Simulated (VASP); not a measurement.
# Na2S (P1) in VASP: notebook

Runs on Na2S. Level: PBE. Tasks: single point.

Program: VASP 6.6.1. These are calculated values, not measurements. Logs are shortened: lines on timing, memory, paths and dates and some standing lists are left out, and cuts for length are marked.

## 1. The cell of the first run

The typed cell holds 18 atoms: a = 8.046 Å, b = 8.046 Å, c = 8.046 Å, α = 80.41°, β = 70.53°, γ = 60.00°.

## 2. Single point, PBE

INCAR

```
SYSTEM = Na2S
PREC = Accurate ; ENCUT = 520
EDIFF = 1E-7 ; ISMEAR = -1
SIGMA = 0.0689 ; LREAL = Auto
LASPH = .True. ; NELM = 100
ALGO = Normal ; ISIF = 2
LWAVE = .False. ; LCHARG = .False.
GGA = PE ; NBANDS = 75
```

KPOINTS

```
Automatic mesh
0
Gamma
  2 2 2
  0.5 0.5 0.5
```

POSCAR

```
Na2S
1.0
   -6.5692198026     -3.2846099013     -3.2846099013
   -3.2846099013     -6.5692198026      3.2846099013
   -6.5692198026      3.2846099013      3.2846099013
Na S
12 6
Direct
    0.2461369156      0.6976365745      0.1278138843
    1.0227738659      0.2717779869      0.1401330794
    0.5636771607      0.0091524821      0.1420409924
    0.4584930058      0.3669637196      0.5937061199
    0.1067652407      0.9824632951      0.6542860688
    0.8123442855      0.6696443107      0.6001905277
    0.5368848873      0.6761334628      0.3676387109
    0.1994262697      0.3584355632      0.3811827089
    0.8396041436      0.0392102372      0.3648353339
    0.7178533334      0.3096674178      0.8947612010
    0.4396077596     -0.0177637533      0.8422287831
    0.0266750348      0.6251400912      0.8809438067
    0.6863069185      0.6360021624      0.0179846319
    0.3552390649      0.3297530095     -0.0027748348
   -0.0069766276     -0.0001248246      0.0063555493
    0.8461381007      0.3334655762      0.5035219706
    0.4815698711      1.0217784661      0.4958258511
    0.1590615829      0.6873997424      0.4864289209
```

Potentials or basis: VASP PAW PBE potentials, release 64 (Na_pv, S).

Command:

```console
$ cat potpaw_PBE.64/Na_pv/POTCAR potpaw_PBE.64/S/POTCAR > POTCAR
$ mpirun -np 1 vasp_std > vasp.out
```

OUTCAR:

```text
SYSTEM = Na2S
   PREC = Accurate
   ENCUT = 520
   EDIFF = 1E-7
   ISMEAR = -1
   LREAL = Auto
   LASPH = .True.
   NELM = 100
   ISIF = 2
   GGA = PE

 ion  position               nearest neighbor table
   1  0.246  0.698  0.128-  15 2.57  18 2.73
   2  0.023  0.272  0.140-  15 2.74  14 2.78
   3  0.564  0.009  0.142-  14 2.61  17 2.71
   4  0.458  0.367  0.594-  18 2.76
   5  0.107  0.982  0.654-  15 2.68  18 2.71
   6  0.812  0.670  0.600-  18 2.70
   7  0.537  0.676  0.368-  13 2.67
   8  0.199  0.358  0.381-  18 2.74  16 2.78  17 2.78
   9  0.840  0.039  0.365-  15 2.74  17 2.79
  10  0.718  0.310  0.895-  15 2.64  14 2.68
  11  0.440  0.982  0.842-  17 2.68
  12  0.027  0.625  0.881-  13 2.55
  13  0.686  0.636  0.018-  12 2.55   7 2.67
  14  0.355  0.330  0.997-   3 2.61  10 2.68   2 2.78
  15  0.993  1.000  0.006-   1 2.57  10 2.64   5 2.68   2 2.74   9 2.74
  16  0.846  0.333  0.504-   8 2.78
  17  0.482  0.022  0.496-  11 2.68   3 2.71   8 2.78   9 2.79
  18  0.159  0.687  0.486-   6 2.70   5 2.71   1 2.73   8 2.74   4 2.76

  LATTYP: Found a base centered monoclinic cell.
 ALAT       =     8.0456182623
 B/A-ratio  =     1.7320508076
 C/A-ratio  =     1.0000000000
 COS(beta)  =    -0.3333333333

  Lattice vectors:

 A1 = (   3.2846099013,  -3.2846099013,   6.5692198026)
 A2 = (   3.2846099013,   6.5692198026,  -3.2846099013)
 A3 = (  -6.5692198026,   3.2846099013,   3.2846099013)

Analysis of symmetry for initial positions (statically):
=====================================================================
 Subroutine PRICEL returns:
 Original cell was already a primitive cell.

 Routine SETGRP: Setting up the symmetry group for a
 base centered monoclinic supercell.

 Subroutine GETGRP returns: Found  1 space group operations
 (whereof  1 operations were pure point group operations)
 out of a pool of  4 trial point group operations.

The static configuration has the point symmetry C_1 .

Analysis of symmetry for dynamics (positions and initial velocities):
=====================================================================
 Subroutine PRICEL returns:
 Original cell was already a primitive cell.

 Routine SETGRP: Setting up the symmetry group for a
 base centered monoclinic supercell.

 Subroutine GETGRP returns: Found  1 space group operations
 (whereof  1 operations were pure point group operations)
 out of a pool of  4 trial point group operations.

The dynamic configuration has the point symmetry C_1 .

 Subroutine INISYM returns: Found  1 space group operations
 (whereof  1 operations are pure point group operations),
 and found     1 'primitive' translations

----------------------------------------------------------------------------------------

                                     Primitive cell

  volume of cell :     425.2386

  direct lattice vectors                    reciprocal lattice vectors
    -6.569219803 -3.284609901 -3.284609901    -0.076112539 -0.025370846 -0.126854232
    -3.284609901 -6.569219803  3.284609901     0.000000000 -0.101483386  0.101483386
    -6.569219803  3.284609901  3.284609901    -0.076112539  0.076112539  0.076112539

  length of vectors
     8.045618262  8.045618262  8.045618262     0.150095952  0.143519180  0.131830785

  position of ions in fractional coordinates (direct lattice)
     0.246136916  0.697636575  0.127813884
     0.022773866  0.271777987  0.140133079
     0.563677161  0.009152482  0.142040992
     0.458493006  0.366963720  0.593706120
     0.106765241  0.982463295  0.654286069
     0.812344286  0.669644311  0.600190528
[... 10 lines left out ...]
     0.481569871  0.021778466  0.495825851
     0.159061583  0.687399742  0.486428921

  ion indices of the primitive-cell ions
   primitive index   ion index
                 1           1
                 2           2
                 3           3
                 4           4
                 5           5
                 6           6
[... 10 lines left out ...]
                17          17
                18          18

----------------------------------------------------------------------------------------

 KPOINTS: Automatic mesh

Automatic generation of k-mesh.
 Grid dimensions read from file:
 generate k-points for:    2    2    2

 Generating k-lattice:

  Cartesian coordinates                     Fractional coordinates (reciprocal lattice)
    -0.038056270 -0.012685423 -0.063427116     0.500000000 -0.000000000 -0.000000000
     0.000000000 -0.050741693  0.050741693     0.000000000  0.500000000  0.000000000
    -0.038056270  0.038056270  0.038056270     0.000000000  0.000000000  0.500000000

  Length of vectors
     0.075047976  0.071759590  0.065915393

  Shift w.r.t. Gamma in fractional coordinates (k-lattice)
     0.500000000  0.500000000  0.500000000

 Subroutine IBZKPT returns following result:
 ===========================================

 Found      8 irreducible k-points:

 Following reciprocal coordinates:
[... 37 lines left out ...]
   PSTRESS=    0.0 pullay stress
   NELECT =     120.0000    total number of electrons
   NUPDOWN=      -1.0000    fix difference up-down
   EMIN   =  10.00;   EMAX   =-10.00  energy-range for DOS
   EFERMI =   0.00;   METHOD = LEGACY
   ISMEAR =    -1;   SIGMA  =   0.07  broadening in eV -4-tet -1-fermi 0-gaus
   EFERMI_NEDOS =   21; number of points for ismear=-14 and -15
   IALGO  =     38    algorithm
   IMIX   =      4    mixing-type and parameters
     AMIX     =   0.40;   BMIX     =  1.00
     AMIX_MAG =   1.60;   BMIX_MAG =  1.00
  volume/ion in A,a.u.               =      23.62       159.43
  Fermi-wavevector in a.u.,A,eV,Ry     =   1.073802  2.029192 15.688219  1.153052
  Thomas-Fermi vector in A             =   2.209612
   LORBIT       =      0    0 simple, 1 ext, 2 COOP (PROOUT), +10 PAW based schemes
   GGA     = PE    functional components
   LHFCALC =     F    Hartree Fock is set to
   AEXX    =    0.0000 exact exchange contribution
   IVDW    =     0    specifies the selected vdW correction
   LEPSILON=     F    determine dielectric tensor
   LRPA    =     F    only Hartree local field effects (RPA)
 non-spin polarized calculation
  energy-cutoff  :      520.00
  volume of cell :      425.24
 maximum number of plane-waves:     11485
   NGX = 29   NGY = 29   NGZ = 29

 number of electron     120.0000003 magnetization

 Free energy of the ion-electron system (eV)
  ---------------------------------------------------
  ext. energy  EPLUGINS =         0.00000000
  ---------------------------------------------------
  free energy    TOTEN  =       -58.74248504 eV

  energy without entropy =      -58.74248503  energy(sigma->0) =      -58.74248504

 E-fermi :   1.7756     XC(G=0):  -7.7701

 val. band max:        0.2278016892   @ k =  -0.2500  -0.0000  -0.2500
 cond. band min:       3.2181758049   @ k =   0.2500   0.2500   0.2500
 fundamental gap:      2.9903741157
 Fermi energy:         1.7755601504

 k-point     1 :       0.2500    0.2500    0.2500
  band No.  band energies     occupation
      1     -22.5348      2.00000
      2     -22.4999      2.00000
      3     -22.4804      2.00000
      4     -22.4648      2.00000
      5     -22.4603      2.00000
      6     -22.4537      2.00000
[... 64 lines left out ...]
     71       6.5709      0.00000
     72       7.0863      0.00000

 k-point     2 :      -0.2500   -0.0000   -0.2500
  band No.  band energies     occupation
      1     -22.5347      2.00000
      2     -22.5000      2.00000
      3     -22.4804      2.00000
      4     -22.4649      2.00000
      5     -22.4606      2.00000
      6     -22.4536      2.00000
[... 64 lines left out ...]
     71       6.5929      0.00000
     72       7.0415      0.00000

 k-point     3 :      -0.2500    0.2500    0.2500
  band No.  band energies     occupation
      1     -22.5347      2.00000
      2     -22.4999      2.00000
      3     -22.4805      2.00000
      4     -22.4649      2.00000
      5     -22.4605      2.00000
      6     -22.4533      2.00000
[... 364 lines left out ...]
     71       6.9113      0.00000
     72       7.0475      0.00000

 k-point     8 :       0.2500    0.0000   -0.2500
  band No.  band energies     occupation
      1     -22.5348      2.00000
      2     -22.4999      2.00000
      3     -22.4804      2.00000
      4     -22.4649      2.00000
      5     -22.4605      2.00000
      6     -22.4536      2.00000
[... 64 lines left out ...]
     71       6.9300      0.00000
     72       6.9817      0.00000
 [bands above 72 left out]

------------------------ aborting loop because EDIFF is reached ----------------------------------------

  FORCE on cell =-STRESS in cart. coord.  units (eV):
  Direction    XX          YY          ZZ          XY          YZ          ZX
  --------------------------------------------------------------------------------------
  -------------------------------------------------------------------------------------
  Total        2.0734224      2.0498132      2.6028735     -0.3466915      0.6574587      0.1549156
  in kB        7.8120629      7.7231101      9.8068833     -1.3062345      2.4771163      0.5836777
  external PRESSURE =       8.4473521 kB  Pullay stress =       0.0000000 kB

 VOLUME and BASIS-vectors are now :
 -----------------------------------------------------------------------------
  energy-cutoff  :      520.00
  volume of cell :      425.24
      direct lattice vectors                 reciprocal lattice vectors
    -6.569219803 -3.284609901 -3.284609901    -0.076112539 -0.025370846 -0.126854232
    -3.284609901 -6.569219803  3.284609901     0.000000000 -0.101483386  0.101483386
    -6.569219803  3.284609901  3.284609901    -0.076112539  0.076112539  0.076112539

 POSITION                                       TOTAL-FORCE (eV/Angst)
 -----------------------------------------------------------------------------------
     -4.74803     -4.97157      1.90282        -0.274880      0.090642     -0.639312
     -1.96286     -1.39989      1.27816         0.268610     -0.281048      0.259280
     -4.66608     -1.44503     -1.35485        -0.451846      0.019740     -0.568973
     -8.11746     -1.96654      1.64946        -0.314390      0.344130      0.061536
     -8.22652     -4.65563      5.02540        -0.006674     -0.457705     -0.070272
    -11.47877     -5.09588      1.50268         0.205086      0.265902      0.222704
[... 10 lines left out ...]
     -6.49226     -0.09624      0.11836        -0.189613      0.182466     -0.142609
     -6.49821     -3.44041      3.33311        -0.152768      0.245383      0.101886
 -----------------------------------------------------------------------------------
    total drift:                                0.004000      0.000225     -0.001703

  FREE ENERGIE OF THE ION-ELECTRON SYSTEM (eV)
  ---------------------------------------------------
  free  energy   TOTEN  =       -58.7424850357 eV

  energy  without entropy=      -58.7424850345  energy(sigma->0) =      -58.74248504
```

Run time: 4.6 min. Hardware: 1 thread of Intel Xeon 6975P-C (Granite Rapids), shared host; peak memory 0.53 GiB.

What came out:

| Item | Value |
| --- | --- |
| Free energy | -58.7425 eV |
| Pressure | 0.8 GPa |
| Largest force | 0.824 eV/Å |
| Band gap on the k mesh | 2.99 eV |

Forces on the atoms (eV/Å):
```
Na  -0.275  0.091 -0.639
Na   0.269 -0.281  0.259
Na  -0.452  0.020 -0.569
Na  -0.314  0.344  0.062
Na  -0.007 -0.458 -0.070
Na   0.205  0.266  0.223
Na  -0.181  0.087 -0.075
Na   0.046  0.124 -0.186
Na  -0.096  0.235 -0.115
Na   0.010 -0.448  0.191
Na   0.111  0.191  0.322
Na  -0.477 -0.430 -0.155
S    0.661 -0.293  0.395
S    0.590 -0.004  0.301
S    0.073  0.087 -0.102
S    0.179  0.042  0.199
S   -0.190  0.182 -0.143
S   -0.153  0.245  0.102
```

Stress tensor (GPa, compression positive):
```
 0.78 -0.13  0.06
-0.13  0.77  0.25
 0.06  0.25  0.98
```

Caveat: the atoms stand as in a frame of molecular dynamics; a shifted mesh leaves out Γ, where band edges can lie. A k mesh can miss the band edges.

## 3. Single point, PBE

INCAR

```
SYSTEM = Na2S
  PREC = Accurate
  ENCUT = 520
  EDIFF = 1E-7
  ISMEAR = -1
  SIGMA = 0.0689
  LREAL = Auto
  LASPH = .TRUE.
  NELM = 100
  ALGO = Normal
  ISIF = 2
  LWAVE = .FALSE.
  LCHARG = .TRUE.
  GGA = PE
  LELF = .TRUE.
  LVHAR = .TRUE.
  NBANDS = 75
```

KPOINTS is that of step 2.

POSCAR

```
Na2S
1.0
   -6.5692198026     -3.2846099013     -3.2846099013
   -3.2846099013     -6.5692198026      3.2846099013
   -6.5692198026      3.2846099013      3.2846099013
Na S
12 6
Direct
    0.3012266641      0.6866670323      0.1340730751
    0.9976484570      0.2986881333      0.1087343736
    0.6737678090     -0.0468312335      0.1236012075
    0.4716935333      0.3453667358      0.6535866707
    0.1364269569      1.0142033403      0.6217161433
    0.7619886354      0.6662193479      0.6227901673
    0.5624607301      0.6648428273      0.3677029499
    0.2128615283      0.3359724188      0.3814388276
    0.8554165744      0.0089325676      0.3809684521
    0.6763136212      0.3401066490      0.9566036286
    0.3864201904     -0.0098707815      0.8572242472
    0.0404658404      0.6805852345      0.8665182733
    0.6452715280      0.6899062805     -0.0173310535
    0.3469829095      0.2966854602     -0.0186041880
   -0.0048085365     -0.0196384559      0.0021763619
    0.8270023174      0.3543927696      0.4662535418
    0.4943292757      1.0027432274      0.5030818117
    0.1362288106      0.6867512636      0.5106723631
```

Potentials or basis: VASP PAW PBE potentials, release 64 (Na_pv, S).

Command:

```console
$ cat potpaw_PBE.64/Na_pv/POTCAR potpaw_PBE.64/S/POTCAR > POTCAR
$ mpirun -np 1 vasp_std > vasp.out
```

Run time: 5.3 min. Hardware: 1 thread of Intel Xeon 6975P-C (Granite Rapids), shared host; peak memory 0.52 GiB.

It converged, with:

```yaml
Free_energy: -58.6097 eV
Pressure: 1.3 GPa
Largest_force: 1.228 eV/Å
Band_gap_on_the_k_mesh: 3.03 eV
```

Forces on the atoms (eV/Å):
```
Na   0.320  0.310  0.462
Na   0.014 -0.005  0.250
Na   0.537  0.176  0.762
Na   0.553 -0.403 -0.346
Na   0.488  0.249  0.242
Na  -0.364 -0.095 -0.249
Na   0.537 -0.124  0.352
Na   0.109 -0.177 -0.005
Na  -0.223 -0.029 -0.003
Na   0.285 -0.035 -0.363
Na   0.089 -0.028  0.206
Na   0.252  0.373 -0.342
S   -0.623  0.648 -0.578
S   -0.962 -0.132  0.752
S   -0.618 -0.780 -0.016
S   -0.447  0.570 -0.398
S    0.175 -0.336 -0.184
S   -0.121 -0.183 -0.543
```

Stress tensor (GPa, compression positive):
```
1.09 0.00 0.01
0.00 1.29 0.22
0.01 0.22 1.37
```

Levels at points of the mesh, in eV from the valence-band top:
| k point | band 57 | band 58 | band 59 | band 60 | band 61 | band 62 | band 63 | band 64 |
| --- | --- | --- | --- | --- | --- | --- | --- | --- |
| (0.25, 0.25, 0.25) | -0.18 | -0.12 | -0.05 | 0.00 | 3.03 | 4.16 | 4.50 | 4.74 |

Caveat: the atoms stand as in a frame of molecular dynamics; a shifted mesh leaves out Γ, where band edges can lie; forces of over 1 eV/Å act on the atoms, so gaps and moduli don't describe the material at rest.

## 4. Single point, PBE

INCAR

```
PREC = Accurate
ENCUT = 520
EDIFF = 1E-6
ISMEAR = -1
SIGMA = 0.0689
LREAL = Auto
LASPH = True
NELM = 100
ALGO = Normal
ISIF = 2
LWAVE = False
LCHARG = True
GGA = PE
LELF = True
LVHAR = True
NBANDS = 75
```

KPOINTS is that of step 3.

POSCAR

```
Na2S
1.0
   -6.5692198026     -3.2846099013     -3.2846099013
   -3.2846099013     -6.5692198026      3.2846099013
   -6.5692198026      3.2846099013      3.2846099013
Na S
12 6
Direct
    0.2494496885      0.6750002994      0.1503707487
    0.9282701523      0.3769754615      0.1056996144
    0.6368639594     -0.0168441109      0.1324409939
    0.4796092882      0.3145818522      0.6198071647
    0.1033008262      1.0421224345      0.6005270974
    0.7780796635      0.6363674011      0.6395238896
    0.5100389545      0.6815071096      0.3546144093
    0.2194459987      0.3275475726      0.3656301771
    0.8994202525     -0.0266678041      0.4061486874
    0.6905790646      0.3110102460      0.9079219724
    0.3509249555      0.0276938011      0.8549676626
    0.0801213106      0.6571398324      0.8496568341
    0.6887406677      0.6586869466     -0.0035405270
    0.3044835450      0.3790768779      0.0337635224
    0.0042392147      0.0174665085      0.0021121230
    0.8324821157      0.3220555962      0.4891801609
    0.5152837681      0.9884652255      0.4855868879
    0.2077601361      0.6296351963      0.5019981214
```

Command:

```console
$ cat potpaw_PBE.64/Na_pv/POTCAR potpaw_PBE.64/S/POTCAR > POTCAR
$ mpirun -np 1 vasp_std > vasp.out
```

Run time: 4.3 min. Hardware: 1 thread of Intel Xeon 6975P-C (Granite Rapids), shared host; peak memory 0.52 GiB.

Results (log left out):

- Free energy: -58.2642 eV
- Pressure: 1.5 GPa
- Largest force: 1.859 eV/Å
- Band gap on the k mesh: 3.00 eV

Forces in eV/Å, atoms in the order of the input:
```
Na  -0.285 -0.772  0.074
Na  -1.024  0.991 -0.789
Na   0.034 -0.198 -0.163
Na  -0.032 -0.040 -0.011
Na  -0.819  0.622 -0.441
Na   0.036 -0.193 -0.004
Na  -0.656 -0.177 -0.381
Na  -0.203  0.346  0.245
Na   0.548 -0.121  0.051
Na   0.006 -0.440  0.133
Na  -0.362  0.241 -0.123
Na  -0.007 -0.084  0.511
S    1.038 -0.881  0.923
S    1.013  0.428 -1.499
S    0.268  0.301 -0.096
S   -0.005 -0.289  0.362
S   -0.205  0.277  0.319
S    0.656 -0.009  0.889
```

Stress tensor (GPa, compression positive):
```
 1.49 -0.40  0.23
-0.40  1.64 -0.25
 0.23 -0.25  1.32
```

Levels at points of the mesh, in eV from the valence-band top:
| k point | band 56 | band 57 | band 58 | band 59 | band 60 | band 61 | band 62 | band 63 | band 64 | band 65 |
| --- | --- | --- | --- | --- | --- | --- | --- | --- | --- | --- |
| (0.25, 0.25, 0.25) | -0.29 | -0.24 | -0.15 | -0.07 | -0.03 | 3.00 | 4.15 | 4.50 | 4.78 | 4.86 |

Caveat: the atoms stand as in a frame of molecular dynamics; a shifted mesh leaves out Γ, where band edges can lie; forces of over 1 eV/Å act on the atoms, so gaps and moduli don't describe the material at rest.

## 5. The runs side by side

| cell | gap on the mesh (eV) | pressure (GPa) | largest force (eV/Å) |
| --- | --- | --- | --- |
| as given, atomic positions A | 2.99 | 0.8 | 0.82 |
| as given, atomic positions B | 3.03 | 1.3 | 1.23 |
| as given, atomic positions C | 3.00 | 1.5 | 1.86 |

Alike in all rows: task single point; level PBE; potentials or basis VASP PAW PBE potentials, release 64 (Na_pv, S); no spin polarisation; k mesh 2 × 2 × 2, shifted; cutoff (eV) 520; smearing fermi-dirac 0.0689 eV.

Caveats: the atoms stand as in a frame of molecular dynamics; a shifted mesh leaves out Γ, where band edges can lie; forces of over 1 eV/Å act on the atoms, so gaps and moduli don't describe the material at rest (at least some runs).

Absolute energies hang on the potentials; compare differences alone.
